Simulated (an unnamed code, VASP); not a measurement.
## SiO2 (Stishovite): VASP beside the unnamed code

Wanted: the spread between two codes on one cell, functional and k mesh. The cell is taken from a series of runs on this material, whose earlier steps may have relaxed, scaled, displaced or heated it; both programs get it as it stands.

Main program and level: unnamed code; plane waves, with VASP 6.6.1 beside it; PBE.

## Step 1: The starting structure

It takes space group P4_2/mnm (No. 136, tetragonal). The conventional cell has a = 4.094 Å, b = 4.094 Å, c = 2.612 Å, α = 90.00°, β = 90.00°, γ = 90.00°. Si has 6 O at 1.73 to 1.76 Å nearest. Nearest to O lie 3 Si at 1.73 to 1.76 Å. Farther neighbours and most contacts between anions are not listed.

Coordinates:

```cif
data_structure
_symmetry_space_group_name_H-M 'P 1'
_symmetry_Int_Tables_number 1
_cell_length_a 4.0938
_cell_length_b 4.0938
_cell_length_c 2.6119
_cell_angle_alpha 90.000
_cell_angle_beta 90.000
_cell_angle_gamma 90.000
_cell_volume 43.77
loop_
_atom_site_label
_atom_site_type_symbol
_atom_site_fract_x
_atom_site_fract_y
_atom_site_fract_z
_atom_site_occupancy
Si1 Si 0.00000 0.00000 0.00000 1
Si2 Si 0.50000 0.50000 0.50000 1
O3 O 0.30362 0.30362 0.00000 1
O4 O 0.19638 0.80362 0.50000 1
O5 O 0.69638 0.69638 0.00000 1
O6 O 0.80362 0.19638 0.50000 1
```

## Step 2: unnamed code: single point, PBE, pair 1

The unnamed code runs on its PAW soft_1 files.

With cell and atoms fixed, the geometry can't cause a difference; cores, projectors, grids and the points listed under the comparison can.

File input.yaml:

```yaml
crystal:
  lattice:
    - [4.093754, 0.0, 0.0]
    - [0.0, 4.093754, 0.0]
    - [0.0, 0.0, 2.611896]
  atoms:
    - { symbol: Si, position: [0.0, 0.0, 0.0] }
    - { symbol: Si, position: [0.5, 0.5, 0.5] }
    - { symbol: O, position: [0.303622786, 0.303622786, 0.0] }
    - { symbol: O, position: [0.196377214, 0.803622786, 0.5] }
    - { symbol: O, position: [0.696377214, 0.696377214, 0.0] }
    - { symbol: O, position: [0.803622786, 0.196377214, 0.5] }
kpoints:
  mp_grid: { grid: [6, 6, 8] }
  band_path:
    path:
      - [0.0, 0.0, 0.0]
      - [0.0, 0.5, 0.0]
      - [0.5, 0.5, 0.0]
      - [0.0, 0.0, 0.5]
      - [0.0, 0.5, 0.5]
      - [0.5, 0.5, 0.5]
    npoints: 1
hamiltonian:
  xc: pbe
  pseudopotentials: { kind: paw, paw: { folder: soft_1 } }
scf:
  occupations: { method: fermi_dirac, width: 0.02 }
  n_extra_bands: 6
output:
  eigenvalues: true
```

Launch:

```sh
$ dft run input.yaml --threads 3 --pin off --max-ram 92160MiB --backend cuda --events-out ev --progress --plain --runs-dir out --devices 1 --max-vram 13GiB
```

Numbers of over 12 decimals in the logs are rounded to 6 here.

What it wrote:

```text
scf.n_extra_bands = 6 over 16 filled bands (N_el = 32.0): the run solves 22 bands
GPUs: using 1 of 1 available (devices: 1).
Engine: dft, x86_64-unknown-linux-gnu
Pseudopotentials: kind: paw
Pseudopotential: Si, paw, valence charge 4, recommended cutoff 420 eV (normal), soft_1/Si.paw
Pseudopotential: O, paw, valence charge 6, recommended cutoff 420 eV (normal), soft_1/O.paw
Functional definition: PBE
  parameter kappa = 0.804
  parameter beta = 0.066725
  exchange = pbe_x(kappa = kappa, mu = beta*pi^2/3)
  correlation = pbe_c(beta = beta)
device memory: the entry about to start is reckoned to put 1.4 GiB on a device that reports 54.6 GiB free (of which the cap on the GPU budget leaves the run 13.0 GiB)
GPU FFT provider: cuFFT
GPU libraries: cuBLAS 13.8.2, cuFFT 12.4.0, cuSOLVER 12.3.4
Crystal: 6 atoms, lattice volume = 43.772 Å³
Basis set: ecut = 420 eV, 825 PW (Γ)
Bands: 22, of which v1, the nominal top of the filled ones, is band 16 counted from 1 (15 counted from 0)
Symmetry: 16 space group operations
Space group: P42/mnm (ITA 136), of the structure as read, at distance tolerance 3.5e-5 Å
k-points: 50 of 288
Non-local potential: Si, projectors of the file, l = 0: 2, l = 1: 2, l = 2: 1
Non-local potential: O, projectors of the file, l = 0: 2, l = 1: 2, l = 2: 1
PAW form: soft (Blöchl's): semilocal exchange-correlation on the pseudo side does not see the compensation charge
PAW one-centre angular grid: Si, 110 points (default); XC on 64 Gauss nodes
PAW one-centre angular grid: O, 110 points (default); XC on 64 Gauss nodes
Initial density: superposition of atomic densities (chi_scale 0.1, normalization cell, long waves kept (reshape's long-wave potential 0.00 eV rms))
Initial wavefunctions: pseudopotential atomic-orbital guess
GPU buffer pool allocated for 16200 grid points (all kernels)
GPU transforms: local potential and band sums: pruned to the plane-wave sphere, on 27×27×18
Functional: x = pbe(κ = 0.804, μ = 0.219515), c = pbe(β = 0.066725)
SCF iter   1: F=—  HF=-3549.055741 eV  |F-HF|=—  |Δ(HF+E_count)|=         —  Δρ=1.62e-1  dr2=8.82e0  ethr=3.10e-3  ⟨swp⟩=6.3  Hψ=6008  notcnv=0
preconditioner: auto → none  [insulator: Δε(μ)=7.738 eV  Ē_g=20.599 eV  σ=0.020 eV  W_gap=1.00  n_scr=10 (ndim 8)  ℏωp=31.7 eV  f_vac=0.000  D(μ)=0.00/eV (n_scr^D=0)  ε∞_Penn≈3.4]
SCF iter   2: F=—  HF=-3546.692460 eV  |F-HF|=—  |Δ(HF+E_count)|=    2.36e0  Δρ=6.40e-2  dr2=6.16e-1  ethr=3.10e-3  ⟨swp⟩=3.7  Hψ=3024  notcnv=0  defer=100
SCF iter   3: F=—  HF=-3546.586574 eV  |F-HF|=—  |Δ(HF+E_count)|=   1.06e-1  Δρ=2.42e-2  dr2=8.85e-2  ethr=1.92e-3  ⟨swp⟩=2.7  Hψ=2277  notcnv=0  defer=100
SCF iter   4: F=—  HF=-3546.617474 eV  |F-HF|=—  |Δ(HF+E_count)|=   3.09e-2  Δρ=2.02e-3  dr2=8.93e-4  ethr=2.77e-4  ⟨swp⟩=2.1  Hψ=1226  notcnv=0  defer=100
SCF iter   5: F=—  HF=-3546.617986 eV  |F-HF|=—  |Δ(HF+E_count)|=   5.12e-4  Δρ=2.62e-4  dr2=9.64e-6  ethr=2.79e-6  ⟨swp⟩=2.0  Hψ=1800  notcnv=0  defer=100
SCF iter   6: F=—  HF=-3546.618068 eV  |F-HF|=—  |Δ(HF+E_count)|=   8.22e-5  Δρ=4.97e-5  dr2=5.10e-7  ethr=3.01e-8  ⟨swp⟩=2.0  Hψ=1900  notcnv=0  defer=100
SCF iter   7: F=-3546.618068 eV  HF=-3546.618068 eV  |F-HF|=4.04e-10  |Δ(HF+E_count)|=   1.12e-7  Δρ=3.75e-6  dr2=3.66e-9  ethr=3.13e-10  ⟨swp⟩=9.3  Hψ=4617  notcnv=0
SCF 1 converged in 7 iterations: F = -3546.618068 eV  dr2 = 3.66e-9
  greatest PAW one-centre occupation: 0.862 electrons in one spin orbital (limit 2), on the O atom at site 5 (counted from 0), in its partial waves of l = 0
device memory: the entry about to start is reckoned to put 0.8 GiB on a device that reports 52.3 GiB free (of which the cap on the GPU budget leaves the run 13.0 GiB)
NSCF: frozen V_eff on 6 k-points
SCF converged after 7 iterations
Free energy (F): -3546.618068 eV
Harris-Foulkes:  -3546.618068 eV  (|F-HF|=4.04e-10)
Internal energy: -3546.618068 eV  (E = F + TS)
E sigma→0 (E₀):  -3546.618068 eV
Fermi energy:    14.942887 eV
--- Per-component energies (eV) ---
  E_band       = 89.171130
  E_kinetic    = 798.686509
  E_local      = -1159.494057  (includes V_loc(G=0)·N_el)
  E_nonlocal   = 252.575724
  E_hartree    = 427.971340
  E_xc         = -408.263975
  E_vxc        = -473.800103  (∫ρ·V_xc dr)
  E_paw        = -1680.421337  (= ΣΔE_a)
  E_vpaw       = -184.743598  (= ΣTr[D̂ρ^β])
  E_aug_tail   = 0.003246  (compensation charges beyond the density's cutoff)
  E_ewald      = -1777.675519
  E_smearing   = -0.000000  (= −TS)
  E_closure    = -0.000000  (closes the sum)
  Σ components = -3546.618068   (vs F -3546.618068, Δ=0.00e0)
--- Band table (eV; the first three rows and the last of 50) ---
  k-point 0: bands = [... 12 lower, 9.1405, 10.6488, 10.6488, 11.6057, 18.2801, 18.6273, 20.6092, 20.6092, ... 2 higher]
  k-point 1: bands = [... 12 lower, 8.4185, 10.4810, 10.4810, 11.3885, 18.9586, 19.8147, 21.5425, 21.5425, ... 2 higher]
  k-point 2: bands = [... 12 lower, 7.1361, 9.9612, 9.9612, 10.7052, 19.9548, 22.1733, 22.2783, 23.5188, ... 2 higher]
  k-point 49: bands = [... 12 lower, 9.7841, 9.7841, 9.8746, 9.8746, 19.4047, 19.4047, 23.2052, 23.2052, ... 2 higher]
```

Elapsed: 5.5 s, on 1 × NVIDIA H100 80GB HBM3 (shared by up to 6 runs) with 3 threads of AMD EPYC 7R13 (Zen 3), shared host; peak memory 0.86 GiB.

## Step 3: VASP: single point, PBE, pair 1

The same cell, functional, mesh and smearing now go to VASP, with its own data sets.

Lines of VASP's logs that name or quote its potential files are left out.

File INCAR:

```
SYSTEM = SiO2
PREC = Accurate
ENCUT = 520
EDIFF = 1E-06
NELM = 120
ISMEAR = -1
SIGMA = 0.02
LREAL = .FALSE.
ALGO = Normal
GGA = PE
NBANDS = 22
LORBIT = 11
LWAVE = .FALSE.
LCHARG = .FALSE.
ISIF = 2
LASPH = .TRUE.
GGA_COMPAT = .FALSE.
EFERMI = MIDGAP
KPAR = 2
```

File POSCAR:

```
SiO2
1.0
    4.0937540000      0.0000000000      0.0000000000
    0.0000000000      4.0937540000      0.0000000000
    0.0000000000      0.0000000000      2.6118960000
Si O
2 4
Direct
    0.0000000000      0.0000000000      1.0000000000
    0.5000000000      0.5000000000      0.5000000000
    0.3036227860      0.3036227860      1.0000000000
    0.1963772140      0.8036227860      0.5000000000
    0.6963772140      0.6963772140      1.0000000000
    0.8036227860      0.1963772140      0.5000000000
```

File KPOINTS:

```
Automatic mesh
0
Gamma
6 6 8
0 0 0
```

PAW data sets: Si and O (PBE family, release 64).

Launch:

```sh
$ mpirun -np 2 vasp_std
```

What it wrote:

```text
[banner, memory and clock lines left out]
running    2 mpi-ranks, on    1 nodes
 distrk:  each k-point on    1 cores,    2 groups
 distr:  one band on    1 cores,    1 groups

 POSCAR found type information on POSCAR SiO
 POSCAR found :  2 types and       6 ions
 LDA part: xc-table for (Slater+PW92), standard interpolation
 POSCAR, INCAR and KPOINTS ok, starting setup
 FFT: planning ... GRIDC
 FFT: planning ... GRID_SOFT
 FFT: planning ... GRID
 WAVECAR not read
 entering main loop
       N       E                     dE             d eps       ncg     rms          rms(c)
DAV:   1     0.150361243485E+03    0.15036E+03   -0.18426E+04  2232   0.142E+03
DAV:   2    -0.442071538309E+02   -0.19457E+03   -0.18697E+03  2828   0.308E+02
DAV:   3    -0.506290636365E+02   -0.64219E+01   -0.64030E+01  2794   0.569E+01
DAV:   4    -0.506727930342E+02   -0.43729E-01   -0.43710E-01  2710   0.540E+00
DAV:   5    -0.506731957164E+02   -0.40268E-03   -0.40264E-03  2746   0.483E-01    0.189E+01
DAV:   6    -0.458464472313E+02    0.48267E+01   -0.16366E+01  2638   0.281E+01    0.880E+00
DAV:   7    -0.458543791158E+02   -0.79319E-02   -0.71744E-01  2626   0.558E+00    0.314E+00
DAV:   8    -0.458691295950E+02   -0.14750E-01   -0.24382E-02  2614   0.145E+00    0.110E+00
DAV:   9    -0.458750790547E+02   -0.59495E-02   -0.86469E-03  2626   0.887E-01    0.277E-01
DAV:  10    -0.458752675214E+02   -0.18847E-03   -0.27640E-04  2716   0.138E-01    0.317E-02
DAV:  11    -0.458752607864E+02    0.67349E-05   -0.55219E-05  2686   0.549E-02    0.507E-03
DAV:  12    -0.458752614367E+02   -0.65031E-06   -0.29953E-06  2296   0.144E-02
   1 F= -.45875261E+02 E0= -.45875261E+02  d E =0.000000E+00
```

From OUTCAR (step 3):

```text
ion  position               nearest neighbor table
   1  0.000  0.000  0.000-   4 1.73   6 1.73   4 1.73   6 1.73   5 1.76   3 1.76
   2  0.500  0.500  0.500-   3 1.73   5 1.73   3 1.73   5 1.73   4 1.76   6 1.76
   3  0.304  0.304  0.000-   2 1.73   2 1.73   1 1.76
   4  0.196  0.804  0.500-   1 1.73   1 1.73   2 1.76
   5  0.696  0.696  0.000-   2 1.73   2 1.73   1 1.76
   6  0.804  0.196  0.500-   1 1.73   1 1.73   2 1.76

  LATTYP: Found a simple tetragonal cell.
 ALAT       =     4.0937540000
 C/A-ratio  =     0.6380197735

 Subroutine GETGRP returns: Found 16 space group operations
 (whereof  8 operations were pure point group operations)

The static configuration has the point symmetry D_2h.
 The point group associated with its full space group is D_4h.

 Found     50 irreducible k-points:

   k-points           NKPTS =     50   k-points in BZ     NKDIM =     50   number of bands    NBANDS=     22

   dimension x,y,z NGX =    30 NGY =   30 NGZ =   20
   dimension x,y,z NGXF=    60 NGYF=   60 NGZF=   40

   ENCUT  =  520.0 eV  38.22 Ry    6.18 a.u.   7.61  7.61  4.86*2*pi/ulx,y,z

   NELECT =      32.0000    total number of electrons

 k-points in reciprocal lattice and weights: Automatic mesh
   0.00000000  0.00000000  0.00000000       0.003
   0.16666667  0.00000000  0.00000000       0.014
   0.33333333  0.00000000  0.00000000       0.014
   0.50000000  0.00000000  0.00000000       0.007
   0.16666667  0.16666667  0.00000000       0.014
   0.33333333  0.16666667  0.00000000       0.028
   0.50000000  0.16666667  0.00000000       0.014
   0.33333333  0.33333333  0.00000000       0.014
   0.50000000  0.33333333  0.00000000       0.014
[...]
0.50000000  0.33333333  0.50000000       0.014
   0.50000000  0.50000000  0.50000000       0.003

 average (electrostatic) potential at core
       1 -80.1346       2 -80.1346       3 -65.9702       4 -65.9702       5 -65.9702
       6 -65.9702

 E-fermi :  12.4836

 k-point     1 :       0.0000    0.0000    0.0000
  band No.  band energies     occupation
    ...
     12       5.8500      2.00000
     13       6.6831      2.00000
     14       8.2008      2.00000
     15       8.2008      2.00000
     16       9.1548      2.00000
     17      15.8123      0.00000
     18      16.1377      0.00000
     19      18.1327      0.00000
     20      18.1327      0.00000
     21      20.3044      0.00000
    ...

 k-point     2 :       0.1667    0.0000    0.0000
  band No.  band energies     occupation
    ...
     12       5.9221      2.00000
     13       6.6895      2.00000
     14       7.5978      2.00000
     15       8.1529      2.00000
     16       8.9247      2.00000
     17      16.2197      0.00000
     18      16.4137      0.00000
     19      18.1941      0.00000
     20      18.2409      0.00000
     21      20.7725      0.00000
    ...

 k-point     3 :       0.3333    0.0000    0.0000
  band No.  band energies     occupation
    ...
     12       6.1175      2.00000
     13       6.2189      2.00000
     14       6.5950      2.00000
     15       8.0443      2.00000
     16       8.3870      2.00000
     17      17.0946      0.00000
     18      17.1499      0.00000
     19      18.4725      0.00000
     20      18.6145      0.00000
     21      20.7762      0.00000
    ...

  Total        8.5295736      8.5295736     10.6690003      0.0000000      0.0000000      0.0000000
  in kB      312.2040548    312.2040548    390.5125041      0.0000000      0.0000000      0.0000000
  external PRESSURE =     338.3068712 kB  Pullay stress =       0.0000000 kB

  energy-cutoff  :      520.00
  volume of cell :       43.77
      direct lattice vectors                 reciprocal lattice vectors
     4.093754000  0.000000000  0.000000000     0.244274570  0.000000000  0.000000000
     0.000000000  4.093754000  0.000000000     0.000000000  0.244274570  0.000000000
     0.000000000  0.000000000  2.611896000     0.000000000  0.000000000  0.382863636

 POSITION                                       TOTAL-FORCE (eV/Angst)
 -----------------------------------------------------------------------------------
      0.00000      0.00000      0.00000         0.000000     -0.000000      0.000000
      2.04688      2.04688      1.30595         0.000000     -0.000000      0.000000
      1.24296      1.24296      0.00000        -0.013771     -0.013771     -0.000000
      0.80392      3.28983      1.30595         0.013771     -0.013771      0.000000
      2.85080      2.85080      0.00000         0.013771      0.013771      0.000000
      3.28983      0.80392      1.30595        -0.013771      0.013771      0.000000
 -----------------------------------------------------------------------------------
    total drift:                               -0.000000     -0.000000     -0.000000

  FREE ENERGIE OF THE ION-ELECTRON SYSTEM (eV)
  ---------------------------------------------------
  free  energy   TOTEN  =       -45.8752614367 eV

  energy  without entropy=      -45.8752614367  energy(sigma->0) =      -45.87526144

 total charge
# of ion       s       p       d       tot
------------------------------------------
    1        0.600   0.938   0.000   1.538
    2        0.600   0.938   0.000   1.538
    3        1.554   3.746   0.000   5.300
    4        1.554   3.746   0.000   5.300
    5        1.554   3.746   0.000   5.300
    6        1.554   3.746   0.000   5.300
--------------------------------------------------
tot          7.416  16.860   0.000  24.276

[... 3 further parts left out ...]
```

The gap is read on the k-mesh alone, so it is an upper bound where the band edges lie off the mesh.

## Step 4: Comparison

Known differences besides the potentials themselves: the cutoff is 420 eV in the unnamed code and 520 eV in VASP. Total energies have different zeros and are not compared.

Both answers:

```
              quantity  unnamed  VASP  difference
gap on the k mesh (eV)   6.674  6.657      +0.017
```

A gap on the mesh is an upper bound, since the band edges may lie between its points.

## Step 5: VASP: single point, PBE, pair 2

A single point takes one fixed geometry, so differences don't come from the geometry; what else differs is listed under the comparison. The cell compared in this pair holds 46.51 Å³, against 43.77 Å³ for the pair before.

INCAR is that of step 3.

File POSCAR:

```
SiO2
1.0
    4.1773000000      0.0000000000      0.0000000000
    0.0000000000      4.1773000000      0.0000000000
    0.0000000000      0.0000000000      2.6652000000
Si O
2 4
Direct
    0.0000000000      0.0000000000      0.0000000000
    0.5000000000      0.5000000000      0.5000000000
    0.3054891560      0.3054891560      0.0000000000
    0.1945108440      0.8054891560      0.5000000000
    0.6945108440      0.6945108440      0.0000000000
    0.8054891560      0.1945108440      0.5000000000
```

KPOINTS is that of step 3.

Launch:

```sh
$ mpirun -np 2 vasp_std
```

What it wrote:

```text
[... set-up lines as in an earlier step ...]
 entering main loop
       N       E                     dE             d eps       ncg     rms          rms(c)
DAV:   1     0.149921656736E+03    0.14992E+03   -0.18013E+04  2208   0.140E+03
DAV:   2    -0.439635144428E+02   -0.19389E+03   -0.18622E+03  2864   0.303E+02
DAV:   3    -0.508488694425E+02   -0.68854E+01   -0.68595E+01  2794   0.578E+01
DAV:   4    -0.508979586742E+02   -0.49089E-01   -0.49064E-01  2716   0.562E+00
[...]
DAV:  11    -0.462546980931E+02    0.28872E-04   -0.12340E-04  2692   0.811E-02    0.583E-03
DAV:  12    -0.462546991227E+02   -0.10297E-05   -0.67206E-06  2650   0.191E-02    0.428E-03
DAV:  13    -0.462546990621E+02    0.60656E-07   -0.90092E-07  1616   0.744E-03
   1 F= -.46254699E+02 E0= -.46254699E+02  d E =0.000000E+00
```

From OUTCAR (step 5):

```text
  Total        3.0084768      3.0084768      3.7073146     -0.0000000      0.0000000      0.0000000
  in kB      103.6420777    103.6420777    127.7170524     -0.0000000      0.0000000      0.0000000
  external PRESSURE =     111.6670693 kB  Pullay stress =       0.0000000 kB

 POSITION                                       TOTAL-FORCE (eV/Angst)
 -----------------------------------------------------------------------------------
      0.00000      0.00000      0.00000        -0.000000     -0.000000     -0.000000
      2.08865      2.08865      1.33260        -0.000000     -0.000000     -0.000000
      1.27612      1.27612      0.00000        -0.012207     -0.012207     -0.000000
      0.81253      3.36477      1.33260         0.012207     -0.012207     -0.000000
      2.90118      2.90118      0.00000         0.012207      0.012207      0.000000
      3.36477      0.81253      1.33260        -0.012207      0.012207      0.000000
 -----------------------------------------------------------------------------------
    total drift:                                0.000000     -0.000000     -0.000000

  FREE ENERGIE OF THE ION-ELECTRON SYSTEM (eV)
  ---------------------------------------------------
  free  energy   TOTEN  =       -46.2546990621 eV

  energy  without entropy=      -46.2546990621  energy(sigma->0) =      -46.25469906

[... 1 part as in an earlier step ...]

[... 2 further parts left out ...]
[key lines of the parts left out:]
E-fermi :  11.0718
```

The run ends at a pressure of 11.17 GPa, with forces up to 0.017 eV/Å.

## Step 6: unnamed code: single point, PBE, pair 2

The same cell, functional, mesh and smearing now go to the unnamed code, which takes its cutoff from its data sets.

The cell is taken from a series of runs on this material, whose earlier steps may have relaxed, scaled, displaced or heated it; both programs get it as it stands.

input.yaml, the sections that differ from step 2:

```yaml
crystal:
  lattice:
    - [4.1773, 0.0, 0.0]
    - [0.0, 4.1773, 0.0]
    - [0.0, 0.0, 2.6652]
  atoms:
    - { symbol: Si, position: [0.0, 0.0, 0.0] }
    - { symbol: Si, position: [0.5, 0.5, 0.5] }
    - { symbol: O, position: [0.305489156, 0.305489156, 0.0] }
    - { symbol: O, position: [0.194510844, 0.805489156, 0.5] }
    - { symbol: O, position: [0.694510844, 0.694510844, 0.0] }
    - { symbol: O, position: [0.805489156, 0.194510844, 0.5] }
output:
  eigenvalues: true
  write_density: true
  write_potential: true
  elf: true
  volumetric_format: npy
# kpoints, hamiltonian, scf: as in step 2
```

Launch:

```sh
$ dft run input.yaml --threads 3 --pin off --max-ram 92160MiB --backend cuda --events-out ev --progress --plain --runs-dir out --devices 1 --max-vram 13GiB
```

What it wrote:

```text
[...]
GPUs: using 1 of 1 available (devices: 1).
[...]
GPU FFT provider: cuFFT
GPU libraries: cuBLAS 13.8.2, cuFFT 12.4.0, cuSOLVER 12.3.4
Crystal: 6 atoms, lattice volume = 46.507 Å³
Basis set: ecut = 420 eV, 913 PW (Γ)
Bands: 22, of which v1, the nominal top of the filled ones, is band 16 counted from 1 (15 counted from 0)
Symmetry: 16 space group operations
[...]
k-points: 50 of 288
[...]
--- Band table (eV; the first three rows and the last of 50) ---
  k-point 0: bands = [... 12 lower, 8.0859, 9.6836, 9.6836, 10.5746, 16.2013, 17.3380, 19.1070, 19.1070, ... 2 higher]
  k-point 1: bands = [... 12 lower, 7.3642, 9.5322, 9.5322, 10.3839, 16.9240, 18.4282, 19.9961, 19.9961, ... 2 higher]
  k-point 2: bands = [... 12 lower, 6.1776, 9.0548, 9.0548, 9.7788, 18.0726, 20.4806, 20.8105, 21.8733, ... 2 higher]
  k-point 49: bands = [... 12 lower, 8.8220, 8.8220, 9.0085, 9.0085, 17.7620, 17.7620, 21.6483, 21.6483, ... 2 higher]
[key lines of the parts left out:]
SCF converged after 7 iterations
Free energy (F): -3546.987308 eV
Fermi energy:    13.387909 eV
```

Run time: 8.2 s. Hardware: 1 × NVIDIA H100 80GB HBM3 (shared by up to 6 runs) with 3 threads of AMD EPYC 7R13 (Zen 3), shared host; peak memory 0.87 GiB.

## Step 7: Comparison

Both answers:

```
              quantity  unnamed  VASP  difference
gap on the k mesh (eV)   5.627  5.608      +0.019
```

A gap on the mesh is an upper bound, since the band edges may lie between its points.

[end of part 1 of 2]

[Lines on the potential files, build, host, timing and source positions are cut from VASP's logs without a mark.]

[Logs are printed without paths, hosts, clocks, repeated set-up lines and the standing remarks that a program may print on its own settings, such as how far it seeks lower states.]

[Hosts, paths, dates, database ids (printed as entryN), source tags and the programs' standing remarks are cut or masked in the printed files.]

[VASP runs that did not converge can be left out without a line of their own.]
